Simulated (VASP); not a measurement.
# Ta3Ru (I4mm) in VASP: single point with PBEsol

Aim: the single point of Ta3Ru with PBEsol.

Program: VASP 6.6.1. These are calculated values, not measurements. Logs are shortened: lines on timing, memory, paths and dates and some standing lists are left out, and cuts for length are marked.

### 1 The cell of the first run

Symmetry: I4mm, No. 107, tetragonal system. The conventional cell has a = 4.520 Å, b = 4.520 Å, c = 6.392 Å, α = 90.00°, β = 90.00°, γ = 90.00°. Within 3.6 Å of Ta (site symmetry 2mm) lie 4 Ru at 2.74 to 2.80 Å and 10 Ta at 2.76 to 3.20 Å. Ta (site symmetry 4mm) has 8 Ta at 2.76 to 2.78 Å and 6 Ru at 3.17 to 3.23 Å within 3.6 Å. Within 3.6 Å of Ru (site symmetry 4mm) lie 14 Ta at 2.74 to 3.23 Å.

### 2 Single point, PBEsol (atoms displaced along a vibrational mode)

Input file INCAR:

```
SYSTEM = Ta3Ru
PREC     = Accurate       ! precision mode
ENCUT    = 500            ! plane-wave cutoff, eV
EDIFF    = 1E-6           ! SCF threshold, eV
ISMEAR   = 0              ! smearing method
SIGMA    = 0.15           ! smearing width, eV
LREAL    = .FALSE.        ! projectors in reciprocal space
LASPH    = .TRUE.         ! aspherical terms in the spheres
NELM     = 120            ! most SCF steps
ALGO     = Normal         ! electronic algorithm
ISIF     = 2              ! what is computed and relaxed
LWAVE    = .FALSE.        ! write WAVECAR
LCHARG   = .FALSE.        ! write CHGCAR
GGA      = PS             ! functional
NBANDS   = 32             ! bands
GGA_COMPAT= .FALSE.
```

Input file KPOINTS:

```
regular mesh
0
G
  14 14 14
  0 0 0
```

Input file POSCAR:

```
Ta3Ru
1.0
    0.0000000000      3.1961400295      3.1961400295
    3.1961400295      0.0000000000      3.1961400295
    3.1961400295      3.1961400295      0.0000000000
Ta Ru
3 1
Direct
    0.2478276755      0.2521723245      0.2478276755
    0.7478276755      0.7521723245      0.7478276755
    0.5010678919      0.4989321081      0.5010678919
    0.0058664514     -0.0058664514      0.0058664514
```

Potentials or basis: VASP PAW PBE potentials, release 64 (Ta_pv, Ru_pv).

Started as:

```bash
> cat potpaw_PBE.64/Ta_pv/POTCAR potpaw_PBE.64/Ru_pv/POTCAR > POTCAR
> mpirun -np 1 vasp_std > vasp.out
```

OUTCAR:

```text
SYSTEM = Ta3Ru
   PREC = Accurate
   ENCUT = 500
   EDIFF = 1E-6
   ISMEAR = 0
   LREAL = .FALSE.
   LASPH = .TRUE.
   NELM = 120
   ISIF = 2
   GGA = PS

 ion  position               nearest neighbor table
   1  0.248  0.252  0.248-   4 2.74   4 2.74   3 2.76   3 2.76   3 2.78   3 2.78   4 2.80   4 2.80
                             2 3.20   2 3.20   2 3.20   2 3.20   2 3.20   2 3.20
   2  0.748  0.752  0.748-   4 2.74   4 2.74   3 2.76   3 2.76   3 2.78   3 2.78   4 2.80   4 2.80
                             1 3.20   1 3.20   1 3.20   1 3.20   1 3.20   1 3.20
   3  0.501  0.499  0.501-   1 2.76   2 2.76   2 2.76   1 2.76   1 2.78   2 2.78   1 2.78   2 2.78
                             4 3.17   4 3.20   4 3.20   4 3.20   4 3.20   4 3.23
   4  0.006  0.994  0.006-   2 2.74   2 2.74   1 2.74   1 2.74   1 2.80   2 2.80   1 2.80   2 2.80
                             3 3.17   3 3.20   3 3.20   3 3.20   3 3.20   3 3.23

  LATTYP: Found a face centered cubic cell.
 ALAT       =     6.3922800590

  Lattice vectors:

 A1 = (   0.0000000000,   3.1961400295,   3.1961400295)
 A2 = (   3.1961400295,   0.0000000000,   3.1961400295)
 A3 = (   3.1961400295,   3.1961400295,   0.0000000000)

Analysis of symmetry for initial positions (statically):
=====================================================================
 Subroutine PRICEL returns:
 Original cell was already a primitive cell.

 Routine SETGRP: Setting up the symmetry group for a
 face centered cubic supercell.

 Subroutine GETGRP returns: Found  8 space group operations
 (whereof  8 operations were pure point group operations)
 out of a pool of 48 trial point group operations.

The static configuration has the point symmetry C_4v.

Analysis of symmetry for dynamics (positions and initial velocities):
=====================================================================
 Subroutine PRICEL returns:
 Original cell was already a primitive cell.

 Routine SETGRP: Setting up the symmetry group for a
 face centered cubic supercell.

 Subroutine GETGRP returns: Found  8 space group operations
 (whereof  8 operations were pure point group operations)
 out of a pool of 48 trial point group operations.

The dynamic configuration has the point symmetry C_4v.

 Subroutine INISYM returns: Found  8 space group operations
 (whereof  8 operations are pure point group operations),
 and found     1 'primitive' translations

----------------------------------------------------------------------------------------

                                     Primitive cell

  volume of cell :      65.2991

[... 96 lines left out ...]
   IBRION =     -1    ionic relax: 0-MD 1-quasi-New 2-CG
   NFREE  =      0    steps in history (QN), initial steepest desc. (CG)
   ISIF   =      2    stress and relaxation
   ISYM   =      2    0-nonsym 1-usesym 2-fastsym
   POTIM  = 0.5000    time-step for ionic-motion
   TEBEG  =    0.0;   TEEND  =   0.0 temperature during run
   PSTRESS=    0.0 pullay stress
   NELECT =      47.0000    total number of electrons
   NUPDOWN=      -1.0000    fix difference up-down
   EMIN   =  10.00;   EMAX   =-10.00  energy-range for DOS
   EFERMI =   0.00;   METHOD = LEGACY
   ISMEAR =     0;   SIGMA  =   0.15  broadening in eV -4-tet -1-fermi 0-gaus
   EFERMI_NEDOS =   21; number of points for ismear=-14 and -15
   IALGO  =     38    algorithm
   IMIX   =      4    mixing-type and parameters
     AMIX     =   0.40;   BMIX     =  1.00
     AMIX_MAG =   1.60;   BMIX_MAG =  1.00
  volume/ion in A,a.u.               =      16.32       110.17
  Fermi-wavevector in a.u.,A,eV,Ry     =   1.467140  2.772493 29.286550  2.152501
  Thomas-Fermi vector in A             =   2.582794
   LORBIT       =      0    0 simple, 1 ext, 2 COOP (PROOUT), +10 PAW based schemes
   GGA     = PS    functional components
   LHFCALC =     F    Hartree Fock is set to
   AEXX    =    0.0000 exact exchange contribution
   IVDW    =     0    specifies the selected vdW correction
   LEPSILON=     F    determine dielectric tensor
   LRPA    =     F    only Hartree local field effects (RPA)
 non-spin polarized calculation
 Gauss-broadening in eV      SIGMA  =   0.15
  energy-cutoff  :      500.00
  volume of cell :       65.30
 maximum number of plane-waves:      1676
 NGX is ok and might be reduce to    36
   NGX = 17   NGY = 17   NGZ = 17

 number of electron      46.9999998 magnetization

 Free energy of the ion-electron system (eV)
  ---------------------------------------------------
  ext. energy  EPLUGINS =         0.00000000
  ---------------------------------------------------
  free energy    TOTEN  =       -48.67761704 eV

  energy without entropy =      -48.65183895  energy(sigma->0) =      -48.66472799

 E-fermi :   7.3334     XC(G=0): -13.2335

 val. band max:        7.3274393961   @ k =   0.2857   0.0000   0.4286
 cond. band min:       7.3394950979   @ k =   0.2857   0.0000   0.2857
 fundamental gap:      0.0120557017
 Fermi energy:         7.3334086202

 k-point     1 :       0.0000    0.0000    0.0000
  band No.  band energies     occupation
      1     -35.4129      2.00000
      2     -35.4129      2.00000
      3     -35.4121      2.00000
      4     -26.7760      2.00000
      5     -26.7760      2.00000
      6     -26.7704      2.00000
[... 829 lines left out ...]
     31      11.6275      0.00000
     32      11.8386      0.00000

 [... further k-points ...]

------------------------ aborting loop because EDIFF is reached ----------------------------------------

  FORCE on cell =-STRESS in cart. coord.  units (eV):
  Direction    XX          YY          ZZ          XY          YZ          ZX
  --------------------------------------------------------------------------------------
  -------------------------------------------------------------------------------------
  Total        0.2016893      0.1651075      0.2016893      0.0000000      0.0000000      0.0000000
  in kB        4.9486414      4.0510732      4.9486414      0.0000000      0.0000000      0.0000000
  external PRESSURE =       4.6494520 kB  Pullay stress =       0.0000000 kB

 VOLUME and BASIS-vectors are now :
 -----------------------------------------------------------------------------
  energy-cutoff  :      500.00
  volume of cell :       65.30
      direct lattice vectors                 reciprocal lattice vectors
     0.000000000  3.196140029  3.196140029    -0.156438703  0.156438703  0.156438703
     3.196140029  0.000000000  3.196140029     0.156438703 -0.156438703  0.156438703
     3.196140029  3.196140029  0.000000000     0.156438703  0.156438703 -0.156438703

 POSITION                                       TOTAL-FORCE (eV/Angst)
 -----------------------------------------------------------------------------------
      1.59807      1.58418      1.59807         0.000000      0.326645      0.000000
      4.79421      4.78032      4.79421         0.000000      0.326645      0.000000
      3.19614      3.20297      3.19614         0.000000     -0.159599      0.000000
      3.19614      0.03750      3.19614         0.000000     -0.493691      0.000000
 -----------------------------------------------------------------------------------
    total drift:                               -0.000000     -0.000180     -0.000000

  FREE ENERGIE OF THE ION-ELECTRON SYSTEM (eV)
  ---------------------------------------------------
  free  energy   TOTEN  =       -48.6776170361 eV

  energy  without entropy=      -48.6518389475  energy(sigma->0) =      -48.66472799
```

OSZICAR:

```text
N       E                     dE             d eps       ncg     rms          rms(c)
DAV:   1     0.471445783784E+03    0.47145E+03   -0.25394E+04 15616   0.149E+03
DAV:   2    -0.335806138521E+02   -0.50503E+03   -0.48696E+03 17408   0.467E+02
DAV:   3    -0.509648299268E+02   -0.17384E+02   -0.16768E+02 19744   0.833E+01
DAV:   4    -0.512694473474E+02   -0.30462E+00   -0.30373E+00 17984   0.103E+01
DAV:   5    -0.512769869016E+02   -0.75396E-02   -0.75357E-02 20016   0.143E+00    0.300E+01
DAV:   6    -0.502937979357E+02    0.98319E+00   -0.96981E+00 17408   0.245E+01    0.145E+01
DAV:   7    -0.493247902421E+02    0.96901E+00   -0.68933E+00 18144   0.194E+01    0.115E+01
DAV:   8    -0.486832686567E+02    0.64152E+00   -0.17077E+00 16120   0.960E+00    0.165E+00
DAV:   9    -0.486800255962E+02    0.32431E-02   -0.56407E-02 20352   0.180E+00    0.923E-01
DAV:  10    -0.486776282043E+02    0.23974E-02   -0.57248E-03 19144   0.697E-01    0.190E-01
DAV:  11    -0.486776258320E+02    0.23723E-05   -0.36055E-04 19864   0.156E-01    0.378E-02
DAV:  12    -0.486776194016E+02    0.64304E-05   -0.35749E-05 18824   0.466E-02    0.175E-02
DAV:  13    -0.486776168139E+02    0.25877E-05   -0.27218E-06 16304   0.146E-02    0.153E-03
DAV:  14    -0.486776170361E+02   -0.22215E-06   -0.22327E-07 10928   0.326E-03
   1 F= -.48677617E+02 E0= -.48664728E+02  d E =-.257781E-01
```

It took 12 min on 1 thread of Oxide Virtual Turin-like, shared host; peak memory 0.49 GiB.

Results:

```yaml
Free_energy: -48.6776 eV
Pressure: 0.5 GPa
Largest_force: 0.494 eV/Å
Band_gap_on_the_k_mesh: zero (an odd number of electrons rules out a gap without spin polarisation)
```

Forces on the atoms (eV/Å):
```
Ta   0.000  0.327  0.000
Ta   0.000  0.327  0.000
Ta   0.000 -0.160  0.000
Ru   0.000 -0.494  0.000
```

Stress tensor (GPa, compression positive):
```
0.49 0.00 0.00
0.00 0.41 0.00
0.00 0.00 0.49
```

Caveat: the cell differs from its parent crystal (atoms displaced along a vibrational mode); the PAW data sets were made with another functional, which shifts forces and pressure a little; spin-orbit coupling is left out, which moves the levels of the heavy elements.
